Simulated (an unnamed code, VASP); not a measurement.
## Cd8H2S8O in two plane-wave programs

One calculation is typed for both programs; each brings its own data sets and cutoff. How far apart do they land?

Calculated with the unnamed code; plane waves, with VASP 6.6.1 beside it; single point at PBE and single point at RPBE.

The database entry behind the starting cell differs from later determinations by our own check (0.1 to 0.3 % short, probably kX units), so it need not match the best structure at ambient conditions.

## (1) The starting structure

The cell holds 19 atoms: 8 S, 8 Cd, 1 O and 2 H. Its edges and angles: a = 8.231 Å, b = 8.231 Å, c = 23.104 Å, α = 90.0°, β = 90.0°, γ = 120.0°. It derives from CdS. H2O (tilted) over a hollow site of the (1 1 1) slab of CdS, cut from the database cell (so at first; earlier steps may have moved the atoms). Vacuum lies along c.

## (2) VASP: single point, PBE

With cell and atoms fixed, the geometry can't cause a difference; cores, projectors, grids and the points listed under the comparison can.

Lines of VASP's logs that name or quote its potential files are left out.

File INCAR:

```
SYSTEM = Cd8H2S8O
PREC = Normal
ENCUT = 400
EDIFF = 1E-05
NELM = 120
ISMEAR = 0
SIGMA = 0.05
LREAL = Auto
ALGO = Fast
GGA = PE
NBANDS = 95
LORBIT = 11
LWAVE = .FALSE.
LCHARG = .FALSE.
NCORE = 4
IDIPOL = 3
LDIPOL = .TRUE.
DIPOL = 0.5 0.5 0.469
ISYM = 0
```

File POSCAR:

```
Cd8H2S8O
1.0
    8.2307229330      0.0000000000      0.0000000000
   -4.1153614665      7.1280151515      0.0000000000
    0.0000000000      0.0000000000     23.1044232084
S Cd O H
8 8 1 2
Direct
    0.5000000000      0.0000000000      0.3557760300
    0.5000000000      0.5000000000      0.3557760300
    0.0000000000      0.0000000000      0.3557760300
    0.0000000000      0.5000000000      0.3557760300
    0.6752758936      0.8399704326      0.5262785024
    0.6588575474      0.3191495283      0.5288422887
    0.1404854001      0.8175934750      0.5070196882
    0.1433786096      0.3302849543      0.5092532648
    0.1666666700      0.8333333300      0.3921346400
    0.1666666700      0.3333333300      0.3921346400
    0.6666666700      0.8333333300      0.3921346400
    0.6666666700      0.3333333300      0.3921346400
    0.3383767717      0.6725161577      0.5070531144
    0.3153919428      0.1592710745      0.5218087480
    0.7922232182      0.6362060084      0.4856992484
    0.8039766719      0.1544369073      0.4761798816
    0.1480256653      0.0830644015      0.6220893210
    0.1262381302      0.1875940485      0.6295988761
    0.0247963161      0.9803010183      0.6106888322
```

File KPOINTS:

```
Automatic mesh
0
Gamma
2 2 1
0 0 0
```

PAW data sets: S, Cd, O and H (PBE family, release 64).

Started as:

```sh
$ mpirun -np 4 vasp_std
```

Numbers of over 12 decimals in the logs are rounded to 6 here.

Output:

```text
[banner, memory and clock lines left out]
running    4 mpi-ranks, on    1 nodes
 distrk:  each k-point on    4 cores,    1 groups
 distr:  one band on    4 cores,    1 groups

 POSCAR found type information on POSCAR S CdO H
 POSCAR found :  4 types and      19 ions
 LDA part: xc-table for (Slater+PW92), standard interpolation
 POSCAR, INCAR and KPOINTS ok, starting setup
 FFT: planning ... GRIDC
 FFT: planning ... GRID_SOFT
 FFT: planning ... GRID
 WAVECAR not read
 entering main loop
       N       E                     dE             d eps       ncg     rms          rms(c)
DAV:   1     0.111663131710E+04    0.11166E+04   -0.51514E+04   800   0.101E+03
DAV:   2     0.682765800259E+02   -0.10484E+04   -0.10155E+04   961   0.275E+02
DAV:   3    -0.621127332236E+02   -0.13039E+03   -0.12921E+03   872   0.942E+01
DAV:   4    -0.666632475378E+02   -0.45505E+01   -0.45318E+01   872   0.180E+01
DAV:   5    -0.667757993203E+02   -0.11255E+00   -0.11247E+00   920   0.271E+00    0.232E+01
RMM:   6    -0.594668072124E+02    0.73090E+01   -0.18707E+01   846   0.104E+01    0.190E+01
RMM:   7    -0.593411599024E+02    0.12565E+00   -0.44485E+00   868   0.466E+00    0.819E+00
RMM:   8    -0.592815871709E+02    0.59573E-01   -0.33867E-01   890   0.175E+00    0.310E+00
RMM:   9    -0.592860534482E+02   -0.44663E-02   -0.12472E-01   897   0.111E+00    0.641E-01
RMM:  10    -0.592886932677E+02   -0.26398E-02   -0.33871E-02   947   0.471E-01    0.354E-01
RMM:  11    -0.592934134483E+02   -0.47202E-02   -0.82649E-03   887   0.280E-01    0.137E-01
RMM:  12    -0.592938956402E+02   -0.48219E-03   -0.18002E-03   973   0.123E-01    0.116E-01
RMM:  13    -0.592940333214E+02   -0.13768E-03   -0.25608E-04   946   0.462E-02    0.105E-01
RMM:  14    -0.592947114965E+02   -0.67818E-03   -0.28712E-04   901   0.394E-02    0.540E-02
RMM:  15    -0.592951701989E+02   -0.45870E-03   -0.18010E-04   810   0.292E-02    0.256E-02
RMM:  16    -0.592954614492E+02   -0.29125E-03   -0.31583E-05   665   0.154E-02    0.162E-02
RMM:  17    -0.592959382168E+02   -0.47677E-03   -0.86245E-05   732   0.165E-02    0.953E-03
RMM:  18    -0.592959659515E+02   -0.27735E-04   -0.50109E-06   581   0.559E-03    0.764E-03
RMM:  19    -0.592960950620E+02   -0.12911E-03   -0.17308E-05   633   0.619E-03    0.590E-03
RMM:  20    -0.592961192383E+02   -0.24176E-04   -0.28732E-06   402   0.310E-03    0.556E-03
RMM:  21    -0.592961431262E+02   -0.23888E-04   -0.17783E-06   430   0.293E-03    0.202E-03
RMM:  22    -0.592961618603E+02   -0.18734E-04   -0.11225E-06   427   0.273E-03    0.164E-03
RMM:  23    -0.592961768141E+02   -0.14954E-04   -0.62363E-07   351   0.218E-03    0.277E-03
RMM:  24    -0.592961818282E+02   -0.50141E-05   -0.19060E-07   292   0.192E-03
   1 F= -.59296182E+02 E0= -.59296182E+02  d E =-.337016E-19
```

OUTCAR, selected parts (step 2):

```text
ion  position               nearest neighbor table
   1  0.500  0.000  0.356-   9 2.52  12 2.52  11 2.52
   2  0.500  0.500  0.356-  10 2.52  11 2.52  12 2.52
   3  0.000  0.000  0.356-  11 2.52  10 2.52   9 2.52
   4  0.000  0.500  0.356-  12 2.52   9 2.52  10 2.52
   5  0.675  0.840  0.526-  13 2.44  15 2.50  16 2.53  11 3.10
   6  0.659  0.319  0.529-  14 2.46  15 2.48  16 2.52  12 3.16
   7  0.140  0.818  0.507-  13 2.45  14 2.46  15 2.53   9 2.66
   8  0.143  0.330  0.509-  13 2.45  14 2.46  16 2.54  10 2.71
   9  0.167  0.833  0.392-   1 2.52   4 2.52   3 2.52   7 2.66  15 3.44  13 3.56
  10  0.167  0.333  0.392-   2 2.52   3 2.52   4 2.52   8 2.71  16 3.23  13 3.59  14 3.78
  11  0.667  0.833  0.392-   3 2.52   2 2.52   1 2.52  16 3.01   5 3.10  15 3.17  13 3.54
  12  0.667  0.333  0.392-   4 2.52   1 2.52   2 2.52  16 2.98  15 3.06   6 3.16
  13  0.338  0.673  0.507-   5 2.44   8 2.45   7 2.45  11 3.54   9 3.56  10 3.59
  14  0.315  0.159  0.522-   6 2.46   7 2.46   8 2.46  17 2.61  10 3.78
  15  0.792  0.636  0.486-   6 2.48   5 2.50   7 2.53  12 3.06  11 3.17   9 3.44
  16  0.804  0.154  0.476-   6 2.52   5 2.53   8 2.54  12 2.98  11 3.01  10 3.23
  17  0.148  0.083  0.622-  19 0.98  18 0.98  14 2.61
  18  0.126  0.188  0.630-  17 0.98
  19  0.025  0.980  0.611-  17 0.98

 Found      4 irreducible k-points:

   k-points           NKPTS =      4   k-points in BZ     NKDIM =      4   number of bands    NBANDS=     95

   dimension x,y,z NGX =    40 NGY =   40 NGZ =  120
   dimension x,y,z NGXF=    80 NGYF=   80 NGZF=  240

   ENCUT  =  400.0 eV  29.40 Ry    5.42 a.u.  13.42 13.42 37.68*2*pi/ulx,y,z

   NELECT =     152.0000    total number of electrons

 k-points in reciprocal lattice and weights: Automatic mesh
   0.00000000  0.00000000  0.00000000       0.250
   0.50000000  0.00000000  0.00000000       0.250
   0.00000000  0.50000000  0.00000000       0.250
   0.50000000  0.50000000  0.00000000       0.250

 dipolmoment           0.000000      0.000000     -0.598051 electrons x Angstroem

 average (electrostatic) potential at core
       1 -93.6513       2 -93.6099       3 -93.3905       4 -93.4575       5 -94.7010
       6 -94.5660       7 -94.5607       8 -94.5587       9 -43.8470      10 -43.8886
      11 -44.2502      12 -44.2760      13 -45.0831      14 -44.8420      15 -45.0726
      16 -45.0906      17 -80.1517      18 -43.8964      19 -43.8515

 E-fermi :  -2.9955

 k-point     1 :       0.0000    0.0000    0.0000
  band No.  band energies     occupation
    ...
     72      -4.2295      2.00000
     73      -4.0698      2.00000
     74      -4.0562      2.00000
     75      -3.3286      2.00000
     76      -3.3114      2.00000
     77      -2.4456      0.00000
     78      -1.7260      0.00000
     79      -1.3666      0.00000
     80      -0.9661      0.00000
     81      -0.6724      0.00000
    ...

 k-point     2 :       0.5000    0.0000    0.0000
  band No.  band energies     occupation
    ...
     72      -4.0750      2.00000
     73      -4.0086      2.00000
     74      -3.9673      2.00000
     75      -3.9497      2.00000
     76      -3.7351      2.00000
     77      -1.6886      0.00000
     78      -1.2555      0.00000
     79      -0.9150      0.00000
     80      -0.4581      0.00000
     81      -0.0667      0.00000
    ...

 k-point     3 :       0.0000    0.5000    0.0000
  band No.  band energies     occupation
    ...
     72      -4.2267      2.00000
     73      -3.9939      2.00000
     74      -3.9555      2.00000
     75      -3.8443      2.00000
     76      -3.8158      2.00000
     77      -1.6941      0.00000
     78      -1.5483      0.00000
     79      -0.7471      0.00000
     80      -0.4538      0.00000
     81       0.0166      0.00000
    ...

  Total        4.0162366      6.2550875     -1.6438066     -1.3098831     -0.0158304      0.1019226
  in kB        4.7470974      7.3933667     -1.9429408     -1.5482510     -0.0187112      0.1204702
  external PRESSURE =       3.3991744 kB  Pullay stress =       0.0000000 kB

  energy-cutoff  :      400.00
  volume of cell :     1355.51
      direct lattice vectors                 reciprocal lattice vectors
     8.230722933  0.000000000  0.000000000     0.121496011  0.070145754  0.000000000
    -4.115361466  7.128015151  0.000000000     0.000000000  0.140291509  0.000000000
     0.000000000  0.000000000 23.104423208     0.000000000  0.000000000  0.043281756

 POSITION                                       TOTAL-FORCE (eV/Angst)
 -----------------------------------------------------------------------------------
      4.11536      0.00000      8.22000         0.215337      0.103928      0.557745
      2.05768      3.56401      8.22000         0.187723      0.117813      0.593692
      0.00000      0.00000      8.22000        -0.195246     -0.040435      0.378605
     -2.05768      3.56401      8.22000        -0.170015     -0.138559      0.383970
      2.10123      5.98732     12.15936        -0.023311     -0.000106      0.076096
      4.10946      2.27490     12.21860        -0.013859      0.011826      0.041898
     -2.20840      5.82782     11.71440         0.021005     -0.087687      0.112048
     -0.17913      2.35428     11.76600        -0.013738      0.036315      0.086625
     -2.05768      5.94001      9.06004        -0.034943      0.087265     -0.459278
      0.00000      2.37601      9.06004         0.140780     -0.006604     -0.492427
      2.05768      5.94001      9.06004         0.065993     -0.120914     -0.842757
      4.11536      2.37601      9.06004        -0.194954      0.010203     -0.821153
      0.01744      4.79371     11.71517        -0.029296      0.030057      0.076040
      1.94045      1.13529     12.05609         0.032495      0.020483      0.161220
      3.90235      4.53489     11.22180        -0.001086      0.015650      0.033244
      5.98175      1.10083     11.00186        -0.044135     -0.027907      0.055983
      0.87652      0.59208     14.37301        -0.009315      0.083022      0.107803
      0.26701      1.33717     14.54652         0.047562     -0.049405     -0.048551
     -3.83020      6.98760     14.10961         0.019003     -0.044944     -0.000805
 -----------------------------------------------------------------------------------
    total drift:                                0.001403     -0.007200     -0.117246

  FREE ENERGIE OF THE ION-ELECTRON SYSTEM (eV)
  ---------------------------------------------------
  free  energy   TOTEN  =       -59.2961818282 eV

  energy  without entropy=      -59.2961818282  energy(sigma->0) =      -59.29618183

 vacuum level on the upper side and lower side of the slab         1.201         3.084

 total charge
# of ion       s       p       d       tot
------------------------------------------
    1        1.346   2.326   0.000   3.671
    2        1.345   2.328   0.000   3.672
    3        1.342   2.336   0.000   3.678
    4        1.344   2.333   0.000   3.677
    5        1.340   2.359   0.000   3.699
    6        1.340   2.357   0.000   3.697
    7        1.326   2.405   0.000   3.730
    8        1.328   2.400   0.000   3.728
    9        0.433   0.326   9.553  10.313
   10        0.434   0.324   9.552  10.310
   11        0.452   0.320   9.535  10.307
   12        0.454   0.320   9.533  10.307
   13        0.457   0.312   9.551  10.319
   14        0.436   0.308   9.561  10.305
   15        0.432   0.297   9.557  10.286
   16        0.421   0.292   9.560  10.272
   17        1.591   3.619   0.000   5.210
   18        0.615   0.111   0.000   0.727
   19        0.613   0.113   0.000   0.726
--------------------------------------------------
tot         17.049  25.184  76.401 118.635

[... 1 further part left out ...]
```

(Part 1 of 2 ends here.)

[Lines on the potential files, build, host, timing and source positions are cut from VASP's logs without a mark.]

[Logs are printed without paths, hosts, clocks, repeated set-up lines and the standing remarks that a program may print on its own settings, such as how far it seeks lower states.]

[Hosts, paths, dates, database ids (printed as entryN), source tags and the programs' standing remarks are cut or masked in the printed files.]
